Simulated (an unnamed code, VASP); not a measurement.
# BN: VASP beside the unnamed code, part 2 of 2

One calculation is typed for both programs; each brings its own data sets. How far apart do they land? The cell is taken from a series of runs on this material, whose earlier steps may have relaxed, scaled, displaced or heated it; both programs get it as it stands.

VASP 6.6.1 and the unnamed code.

So far: Set-up; VASP: zone-centre phonons, PBE with D3(BJ).

## (3) the unnamed code: zone-centre phonons, PBE with D3(BJ)

Level of this step: the unnamed code beside VASP: Kohn-Sham DFT, plane waves, PBE with D3(BJ) (unnamed code).

The unnamed code runs on its PAW soft_1 files.

The same cell, functional and mesh now go to the unnamed code, which takes its cutoff from its data sets.

input.yaml reads:

```yaml
crystal:
  lattice:
    - [2.5411685628, 0.0, 0.0]
    - [-1.2705842814, 2.2007165306, 0.0]
    - [0.0, 0.0, 4.2028638761]
  atoms:
    - { symbol: B, position: [0.6666666667, 0.3333333333, 0.9997643597] }
    - { symbol: B, position: [0.3333333333, 0.6666666667, 0.4997643597] }
    - { symbol: "N", position: [0.6666666667, 0.3333333333, 0.6252356403] }
    - { symbol: "N", position: [0.3333333333, 0.6666666667, 0.1252356403] }
kpoints:
  mp_grid: { grid: [12, 12, 8] }
hamiltonian:
  xc: pbe
  dispersion: d3bj
  pseudopotentials: { kind: paw, paw: { folder: soft_1 } }
scf:
  occupations: { method: fixed }
output:
  eigenvalues: true
phonons:
  method: dfpt
  qmesh: [6, 6, 4]
  temperatures: { t_max: 1000, t_step: 50 }
  qpath:
    path:
      - [[0.0, 0.0, 0.0], [0.5, 0.0, 0.0], [0.33333333, 0.33333333, 0.0], [0.0, 0.0, 0.0], [0.0, 0.0, 0.5], [0.5, 0.0, 0.5], [0.33333333, 0.33333333, 0.5], [0.0, 0.0, 0.5]]
      - [[0.5, 0.0, 0.5], [0.5, 0.0, 0.0]]
      - [[0.33333333, 0.33333333, 0.5], [0.33333333, 0.33333333, 0.0]]
    npoints: 10
  non_analytic_term:
    high_frequency_dielectric_tensor: [[4.5547, 0.0, 0.0], [0.0, 4.5547, 0.0], [0.0, 0.0, 4.7159]]
    born_effective_charges:
      - { species: B, tensor: [[1.8428, 0.0, 0.0], [0.0, 1.8428, 0.0], [0.0, 0.0, 1.9413]] }
      - { species: B, tensor: [[1.8428, 0.0, 0.0], [0.0, 1.8428, 0.0], [0.0, 0.0, 1.9413]] }
      - { species: "N", tensor: [[-1.8428, 0.0, 0.0], [0.0, -1.8428, 0.0], [0.0, 0.0, -1.9413]] }
      - { species: "N", tensor: [[-1.8428, 0.0, 0.0], [0.0, -1.8428, 0.0], [0.0, 0.0, -1.9413]] }
    source: "zone-centre run at this cell"
```

Launch:

```bash
> dft run input.yaml --threads 4 --pin off --max-ram 10240MiB --backend cpu --events-out ev --progress --plain --runs-dir out
```

Numbers of over 12 decimals in the logs are rounded to 6 here.

The log of the run:

```text
Warning: phonons: the dynamical matrix that this run interpolates holds no multipole term above the dipole-dipole one, and a site of this crystal is no centre of inversion, so its interpolated transverse optical and acoustic branches and sound speeds can stay off near Gamma, and the density of states and the thermodynamics with them. What a run solves at a wave vector of phonons.qpoints, Gamma apart, where the deck admits one, is free of this, and under fd what a larger phonons.supercell samples
Engine: dft, x86_64-unknown-linux-gnu
Pseudopotentials: kind: paw
Pseudopotential: B, paw, valence charge 3, recommended cutoff 420 eV (normal), soft_1/B.paw
Pseudopotential: N, paw, valence charge 5, recommended cutoff 420 eV (normal), soft_1/N.paw
Functional definition: PBE
  parameter kappa = 0.804
  parameter beta = 0.066725
  exchange = pbe_x(kappa = kappa, mu = beta*pi^2/3)
  correlation = pbe_c(beta = beta)
Crystal: 4 atoms, lattice volume = 23.504 Å³
Basis set: ecut = 420 eV, 465 PW (Γ), exchange–correlation on 36×36×60 points (8 copies of the dense FFT grid, shifted against one another)
Bands: 12, of which v1, the nominal top of the filled ones, is band 8 counted from 1 (7 counted from 0)
Symmetry: 12 space group operations
k-points: 95 of 1152 (time reversal used)
Non-local potential: B, projectors of the file, l = 0: 2, l = 1: 2, l = 2: 1
Non-local potential: N, projectors of the file, l = 0: 2, l = 1: 2, l = 2: 1
PAW form: soft (Blöchl's): semilocal exchange-correlation on the pseudo side does not see the compensation charge
PAW one-centre angular grid: B, 110 points (default); XC on 64 Gauss nodes
PAW one-centre angular grid: N, 110 points (default); XC on 64 Gauss nodes
Initial density: superposition of atomic densities (chi_scale 0.1, normalization cell, long waves kept (reshape's long-wave potential 0.00 eV rms))
Initial wavefunctions: pseudopotential atomic-orbital guess
Functional: x = pbe(κ = 0.804, μ = 0.219515), c = pbe(β = 0.066725)
SCF iter   1: F=—  HF=-1086.664138 eV  |F-HF|=—  |Δ(HF+E_count)|=         —  Δρ=1.47e-1  dr2=4.12e0  ethr=3.10e-3  ⟨swp⟩=4.0  Hψ=5174  notcnv=0  defer=90
preconditioner: auto → none  [insulator: Δε(μ)=6.671 eV  Ē_g=18.211 eV  n_scr=2 (ndim 8)  ℏωp=30.6 eV  f_vac=0.000  ε∞_Penn≈3.8]
SCF iter   2: F=—  HF=-1085.437451 eV  |F-HF|=—  |Δ(HF+E_count)|=    1.23e0  Δρ=6.40e-2  dr2=5.25e-1  ethr=3.10e-3  ⟨swp⟩=2.1  Hψ=3019  notcnv=0  defer=69
SCF iter   3: F=—  HF=-1085.332115 eV  |F-HF|=—  |Δ(HF+E_count)|=   1.05e-1  Δρ=2.31e-2  dr2=7.45e-2  ethr=3.10e-3  ⟨swp⟩=2.4  Hψ=1972  notcnv=0  defer=166
SCF iter   4: F=—  HF=-1085.325996 eV  |F-HF|=—  |Δ(HF+E_count)|=   6.12e-3  Δρ=2.91e-3  dr2=7.68e-4  ethr=4.65e-4  ⟨swp⟩=3.0  Hψ=2094  notcnv=0  defer=186
SCF iter   5: F=—  HF=-1085.326259 eV  |F-HF|=—  |Δ(HF+E_count)|=   2.63e-4  Δρ=3.78e-4  dr2=1.92e-5  ethr=4.80e-6  ⟨swp⟩=2.8  Hψ=2036  notcnv=0  defer=186
SCF iter   6: F=—  HF=-1085.326255 eV  |F-HF|=—  |Δ(HF+E_count)|=   3.85e-6  Δρ=1.89e-5  dr2=2.16e-8  ethr=1.20e-7  ⟨swp⟩=2.1  Hψ=1813  notcnv=0  defer=2
SCF iter   7: F=—  HF=-1085.326254 eV  |F-HF|=—  |Δ(HF+E_count)|=   5.59e-7  Δρ=4.91e-6  dr2=3.48e-9  ethr=1.35e-10  ⟨swp⟩=2.0  Hψ=1872  notcnv=0
SCF iter   8: F=-1085.326254 eV  HF=-1085.326254 eV  |F-HF|=6.82e-13  |Δ(HF+E_count)|=   1.01e-9  Δρ=1.08e-7  dr2=1.86e-12  ethr=1.00e-12  ⟨swp⟩=5.6  Hψ=7211  notcnv=0
SCF 1 converged in 8 iterations: F = -1085.326254 eV  dr2 = 1.86e-12
  greatest PAW one-centre occupation: 0.790 electrons in one spin orbital (limit 2), on the N atom at site 3 (counted from 0), in its partial waves of l = 0
NSCF: frozen V_eff on 95 k-points
NSCF: frozen V_eff on 320 k-points
DFPT response loops at q = (0, 0, 0) (fractional): preconditioner auto → none (the input reference at scf.mixing.eps_inf says where Resta's filter doesn't serve); β = 0.50; Broyden in place of MSR1
NSCF: frozen V_eff on 1248 k-points
DFPT response loops at q = (0, 0, 0.25) (fractional): mixed as the last ones told, above
NSCF: frozen V_eff on 640 k-points
DFPT response loops at q = (0, 0, -0.5) (fractional): preconditioner auto → Resta (q_TF=auto, 2.559 Å⁻¹)  ε∞=3.4 (no band partly filled); β = 1.00, the filter's whole step (`scf.mixing.beta` (0.50) is not read by the response loops at its default; to damp them type it under 1.00, their step now; it binds the ground state too); Broyden in place of MSR1
NSCF: frozen V_eff on 1248 k-points
DFPT response loops at q = (0, 0.166667, 0) (fractional): preconditioner auto → none (the input reference at scf.mixing.eps_inf says where Resta's filter doesn't serve); β = 0.50; Broyden in place of MSR1
NSCF: frozen V_eff on 1248 k-points
DFPT response loops at q = (0, 0.166667, 0.25) (fractional): mixed as the last ones told, above
NSCF: frozen V_eff on 1248 k-points
[...]
NSCF: frozen V_eff on 2304 k-points
DFPT response loops at q = (0.166667, 0.166667, 0) (fractional): mixed as the last ones told, above
NSCF: frozen V_eff on 2304 k-points
DFPT response loops at q = (0.166667, 0.166667, 0.25) (fractional): mixed as the last ones told, above
NSCF: frozen V_eff on 2304 k-points
DFPT response loops at q = (0.166667, 0.166667, -0.5) (fractional): mixed as the last ones told, above
NSCF: frozen V_eff on 2304 k-points
[...]
ASR residual per site (eV/Å²): 2.59e-5 2.59e-5 1.16e-5 1.16e-5
  Γ frequencies (cm⁻¹): 0.00 0.00 0.00 473.45 473.45 958.91 958.91 969.79 1024.62 1057.99 1057.99 1120.61
--- Phonons (arbitrary-q DFPT): 21 irreducible q on the 6×6×4 mesh ---
  q = [0.0000, 0.0000, 0.0000] (star 1, of the zone-centre solve; hermiticity 1.72e-7, symmetrization 5.34e-15): -0.00 0.00 0.00 473.45 473.45 958.91 958.91 969.79 1024.62 1057.99 1057.99 1120.61
  q = [0.0000, 0.0000, 0.2500] (star 2, 4 solved perturbations in 1744 linear systems a pass and spin channel, the states on 624 of 1152 k-point pairs; hermiticity 1.39e-7, symmetrization 1.53e-11): 188.10 188.10 337.76 439.96 439.96 861.21 974.33 974.33 1044.51 1044.51 1171.19 1255.84
  q = [0.0000, 0.0000, -0.5000] (star 1, 4 solved perturbations in 902 linear systems a pass and spin channel, the states on 320 of 1152 k-point pairs; hermiticity 1.37e-7, symmetrization 1.22e-11): 341.80 341.80 341.80 341.80 635.44 635.44 1010.39 1010.39 1010.39 1010.39 1226.19 1226.19
  q = [0.0000, 0.1667, 0.0000] (star 6, 12 solved perturbations on 624 of 1152 k-point pairs; hermiticity 2.42e-8, symmetrization 3.82e-9): 245.79 253.91 399.53 541.60 627.97 941.55 954.21 977.13 1011.26 1041.13 1079.41 1264.32
  q = [0.0000, 0.1667, 0.2500] (star 12, 12 solved perturbations on 624 of 1152 k-point pairs; hermiticity 2.29e-8, symmetrization 2.84e-15): 315.74 347.99 480.61 510.82 596.09 843.34 957.29 992.13 1017.11 1027.60 1142.55 1256.47
  q = [0.0000, 0.1667, -0.5000] (star 6, 12 solved perturbations on 624 of 1152 k-point pairs; hermiticity 2.99e-8, symmetrization 4.87e-9): 426.32 426.32 500.54 500.54 659.42 659.42 993.52 993.52 1007.63 1007.63 1215.64 1215.64
  q = [0.0000, 0.3333, 0.0000] (star 6, 12 solved perturbations on 624 of 1152 k-point pairs; hermiticity 2.48e-8, symmetrization 3.13e-9): 422.43 472.05 644.94 711.21 860.43 910.42 915.34 951.29 979.67 1011.10 1047.99 1215.82
  q = [0.0000, 0.3333, 0.2500] (star 12, 12 solved perturbations on 624 of 1152 k-point pairs; hermiticity 1.96e-8, symmetrization 1.79e-15): 461.80 493.03 616.25 744.55 766.71 887.78 926.98 965.76 995.62 997.36 1103.62 1217.72
  q = [0.0000, 0.3333, -0.5000] (star 6, 12 solved perturbations on 624 of 1152 k-point pairs; hermiticity 2.00e-8, symmetrization 3.22e-9): 544.18 544.18 597.60 597.60 834.24 834.24 963.39 963.39 980.32 980.32 1186.52 1186.52
  q = [0.0000, -0.5000, 0.0000] (star 3, 6 solved perturbations on 320 of 1152 k-point pairs; hermiticity 1.83e-8, symmetrization 2.92e-15): 479.54 601.63 686.59 833.09 869.99 877.66 896.46 957.82 997.38 1019.15 1091.05 1121.42
  q = [0.0000, -0.5000, 0.2500] (star 6, 6 solved perturbations on 624 of 1152 k-point pairs; hermiticity 2.21e-8, symmetrization 2.59e-15): 514.37 589.17 658.21 722.77 884.73 913.47 932.54 972.52 983.49 1010.83 1124.49 1130.33
  q = [0.0000, -0.5000, -0.5000] (star 3, 6 solved perturbations on 320 of 1152 k-point pairs; hermiticity 1.94e-8, symmetrization 2.90e-15): 589.66 589.66 619.58 619.58 905.74 905.74 949.70 949.70 1010.37 1010.37 1145.58 1145.58
  q = [0.1667, 0.1667, 0.0000] (star 6, 4 solved perturbations in 3480 linear systems a pass and spin channel, the states on 1152 of 1152 k-point pairs; hermiticity 2.41e-7, symmetrization 1.86e-11): 415.93 448.30 599.54 670.15 777.67 926.32 930.46 955.99 990.99 1017.67 1050.31 1224.06
  q = [0.1667, 0.1667, 0.2500] (star 12, 6 solved perturbations on 1152 of 1152 k-point pairs: no pair is spared here; hermiticity 4.45e-7, symmetrization 4.21e-15): 447.04 484.51 627.24 674.11 722.18 842.92 943.39 985.62 987.26 1010.56 1106.92 1224.19
  q = [0.1667, 0.1667, -0.5000] (star 6, 4 solved perturbations in 3480 linear systems a pass and spin channel, the states on 1152 of 1152 k-point pairs; hermiticity 2.43e-7, symmetrization 1.86e-11): 553.59 553.59 582.67 582.67 765.09 765.09 978.69 978.69 983.27 983.27 1189.35 1189.35
  q = [0.1667, 0.3333, 0.0000] (star 12, 12 solved perturbations on 1152 of 1152 k-point pairs: no pair is spared here; hermiticity 2.45e-8, symmetrization 6.63e-9): 580.10 596.41 761.16 787.52 843.10 876.97 931.75 960.11 986.51 1004.80 1027.49 1132.87
  q = [0.1667, 0.3333, 0.2500] (star 24, 12 solved perturbations on 1152 of 1152 k-point pairs: no pair is spared here; hermiticity 1.54e-8, symmetrization 0.00e0): 557.49 623.84 709.84 751.69 840.23 921.14 938.72 952.18 980.80 1010.79 1059.13 1141.24
  q = [0.1667, 0.3333, -0.5000] (star 12, 12 solved perturbations on 1152 of 1152 k-point pairs: no pair is spared here; hermiticity 1.92e-8, symmetrization 6.50e-9): 590.66 590.66 692.45 692.45 895.08 895.08 950.93 950.93 988.03 988.03 1125.60 1125.60
  q = [0.3333, 0.3333, 0.0000] (star 2, 4 solved perturbations in 1600 linear systems a pass and spin channel, the states on 588 of 1152 k-point pairs; hermiticity 1.89e-7, symmetrization 5.52e-8): 731.04 731.04 762.09 795.26 795.26 907.43 953.57 953.57 972.89 1006.03 1006.03 1047.61
  q = [0.3333, 0.3333, 0.2500] (star 4, 4 solved perturbations in 3104 linear systems a pass and spin channel, the states on 1152 of 1152 k-point pairs; hermiticity 1.90e-7, symmetrization 5.52e-8): 645.71 645.71 782.08 870.35 870.35 880.30 929.73 929.73 990.06 1030.65 1030.65 1038.47
  q = [0.3333, 0.3333, -0.5000] (star 2, 4 solved perturbations in 1600 linear systems a pass and spin channel, the states on 588 of 1152 k-point pairs; hermiticity 1.93e-7, symmetrization 5.70e-8): 595.80 595.80 829.38 829.38 894.01 894.01 927.60 927.60 1016.51 1016.51 1048.48 1048.48
  sum rule: each row above includes the acoustic sum rule's correction from the zone centre's row sums; it moved no ω² by more than (0.81 cm⁻¹)²
  mesh force constants: q→R imaginary residual 1.27e-16; ASR residual 2.587e-5 → 0.000e0 eV/Å²; symmetrization residual 2.132e-14 eV/Å²
  interpolated dispersion: 94 rows × 12 modes
  density of states and harmonic sums: on the 30×30×16 q-mesh, interpolated from the force constants of a 6×6×4 supercell (with the dipole–dipole term of supplied tensors)
  largest difference from the sums on the solved wave vectors: F 3.30e-3 eV, S 5.13e-6 and C_V 1.75e-6 eV/K
  zero-point energy: 0.629579 eV/cell   skipped modes (ω ≤ 0): 3   left out of the sums: 1.74e-5 of the cell's modes: C_V's classical limit lies that fraction below 3 k_B per atom; for a crystal, a wire or a layer, F and S can be off by more, and a phonons.interpolated_qmesh denser along its periods is the remedy for the sampling
[key lines of the parts left out:]
SCF converged after 8 iterations
Free energy (F): -1085.326254 eV
Fermi energy:    11.410837 eV
```

It took 7 min on 4 threads of Intel Xeon Platinum 8375C at 2.90GHz (Ice Lake), shared host; peak memory 1.4 GiB.

In the SCF lines HF is the Harris–Foulkes energy and dr2 the Hartree energy of the density residual, in eV; the loop may stop once dr2 is under the threshold and the program's other checks hold. Hψ counts applications of the Hamiltonian.

## (4) Differences

Known differences besides the potentials themselves: fixed occupations in the unnamed code, narrow Gaussian smearing in VASP; VASP's run holds the zone centre alone; the cutoff is 420 eV in the unnamed code and 600 eV in VASP; the unnamed code takes the dispersion share of the force constants at frozen C6 weights, VASP differentiates the full forces; VASP uses finite displacements, the unnamed code perturbation theory. Total energies have different zeros and are not compared.

The two programs side by side:

```
                  quantity  unnamed   VASP  difference
optical mode 1 to 2 (cm⁻¹)   473.4   473.6     -0.04 %
optical mode 3 to 4 (cm⁻¹)   958.9   965.2     -0.65 %
     optical mode 5 (cm⁻¹)   969.8   975.7     -0.60 %
     optical mode 6 (cm⁻¹)  1024.6  1029.6     -0.49 %
optical mode 7 to 8 (cm⁻¹)  1058.0  1062.8     -0.45 %
     optical mode 9 (cm⁻¹)  1120.6  1122.4     -0.16 %
```

Modes are paired by rising frequency, not by their patterns, so a pair may set unlike modes beside each other; they are those without the splitting of longitudinal modes.

## (5) What came out

| Property | Result |
| --- | --- |
| r.m.s. difference of the optical zone-centre modes, each program's sorted by frequency (zone-centre phonons, PBE with D3(BJ)) | 4.6 cm⁻¹ |
| difference in optical mode 3 to 4 (zone-centre phonons, PBE with D3(BJ)) | -0.6 % |

What this shows: The r.m.s. difference of the optical zone-centre modes, each program's sorted by frequency is 4.6 cm⁻¹ (zone-centre phonons, PBE with D3(BJ)). Among the rows given in per cent, the largest difference of the zone-centre phonons, PBE with D3(BJ) pair is in optical mode 3 to 4, -0.6 %. Such differences can come from data sets, numerical settings and the points named under the comparisons, not from the functional's error against experiment.

[Lines on the potential files, build, host, timing and source positions are cut from VASP's logs without a mark.]

[Logs are printed without paths, hosts, clocks, repeated set-up lines and the standing remarks that a program may print on its own settings, such as how far it seeks lower states.]

[Hosts, paths, dates, database ids (printed as entryN), source tags and the programs' standing remarks are cut or masked in the printed files.]

[VASP runs that did not converge can be left out without a line of their own.]
